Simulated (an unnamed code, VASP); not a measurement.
**Two plane-wave programs on CaAlSiH**

INCAR

```
PREC = Accurate
ENCUT = 520
EDIFF = 1E-6
ISMEAR = 0
SIGMA = 0.03
LREAL = F
LASPH = T
NELM = 100
ALGO = Normal
ISIF = 2
LWAVE = F
LCHARG = F
GGA = CA
NBANDS = 17
```

Contents of KPOINTS:

```
regular mesh
0
Gamma
  9 9 8
```

File POSCAR:

```
CaAlSiH
1.0
    4.0212583618      0.0000000000      0.0000000000
   -2.0106291809      3.4825118964      0.0000000000
    0.0000000000      0.0000000000      4.3831363127
Ca Al Si H
1 1 1 1
Direct
    1.0000000000      0.0000000000     -0.0076153543
    0.6666666667      0.3333333333      0.4583131213
    0.3333333333      0.6666666667      0.5924134581
    0.6666666667      0.3333333333      0.0715695219
```

Input for the unnamed code:

```yaml
crystal:
  lattice:
    - [4.0212583618, 0.0, 0.0]
    - [-2.0106291809, 3.4825118964, 0.0]
    - [0.0, 0.0, 4.3831363127]
  atoms:
    - { symbol: Ca, position: [1.0, 0.0, -0.0076153543] }
    - { symbol: Al, position: [0.6666666667, 0.3333333333, 0.4583131213] }
    - { symbol: Si, position: [0.3333333333, 0.6666666667, 0.5924134581] }
    - { symbol: H, position: [0.6666666667, 0.3333333333, 0.0715695219] }
basis:
  ecutwfc: 520.0
kpoints:
  mp_grid: { grid: [9, 9, 8] }
hamiltonian:
  xc: lda
scf:
  occupations: { method: gaussian, width: 0.03 }
output:
  forces: true
  stress: true
  eigenvalues: true
```

Change from the starting cell: mode 4 frozen in at +0.118 Å, equal normal strain along x, y and z -0.0167.

Alike in both runs: task single point; functional LDA; k mesh 9 × 9 × 8; occupations gaussian, width 0.03 eV; no spin polarisation.

|  | VASP | unnamed code |
| --- | --- | --- |
| version | VASP 6.6.1 | unnamed code |
| potentials or method | VASP PAW LDA potentials, release 64 (Ca_sv, Al, Si, H) | scalar-relativistic, plane waves, PAW |
| plane-wave cutoff (eV) | 520 | 520 |
| valence electrons in the cell | 18 | 18 |

The unnamed code gave:

```
gap on the k mesh at the Fermi level (eV)       : none
pressure (GPa)                                  : 4.3
largest component of the traceless stress (GPa) : 0.07
rms of the force components (eV/Å)              : 0.210
```

Q: Estimate VASP's values.

A: gap on the k mesh at the Fermi level (eV): none; pressure (GPa): 4.5; largest component of the traceless stress (GPa): 0.04; rms of the force components (eV/Å): 0.214.

Atom by atom the forces differ by 0.004 eV/Å (rms over components). A gap of «none» marks a metal or a gap that the smearing closes.

Cost of the runs:

|  | unnamed code | VASP |
| --- | --- | --- |
| wall time | 4.2 s | not given |
| run on | 1 thread | 1 core |
| processor | Intel Xeon 6975P-C (Granite Rapids) | Intel Xeon Platinum 8259CL (Skylake/Cascade Lake) |
| launch command | `dft run input.yaml --threads 1 --pin off --max-ram 2048MiB --backend cpu --events-out ev --progress --plain --runs-dir out` | `mpirun -np 1 vasp_std > vasp.out` |

Each time is that of a single run on a host shared with other jobs, which can slow it. A run may also have computed things that aren't shown. The unnamed code was a development build.
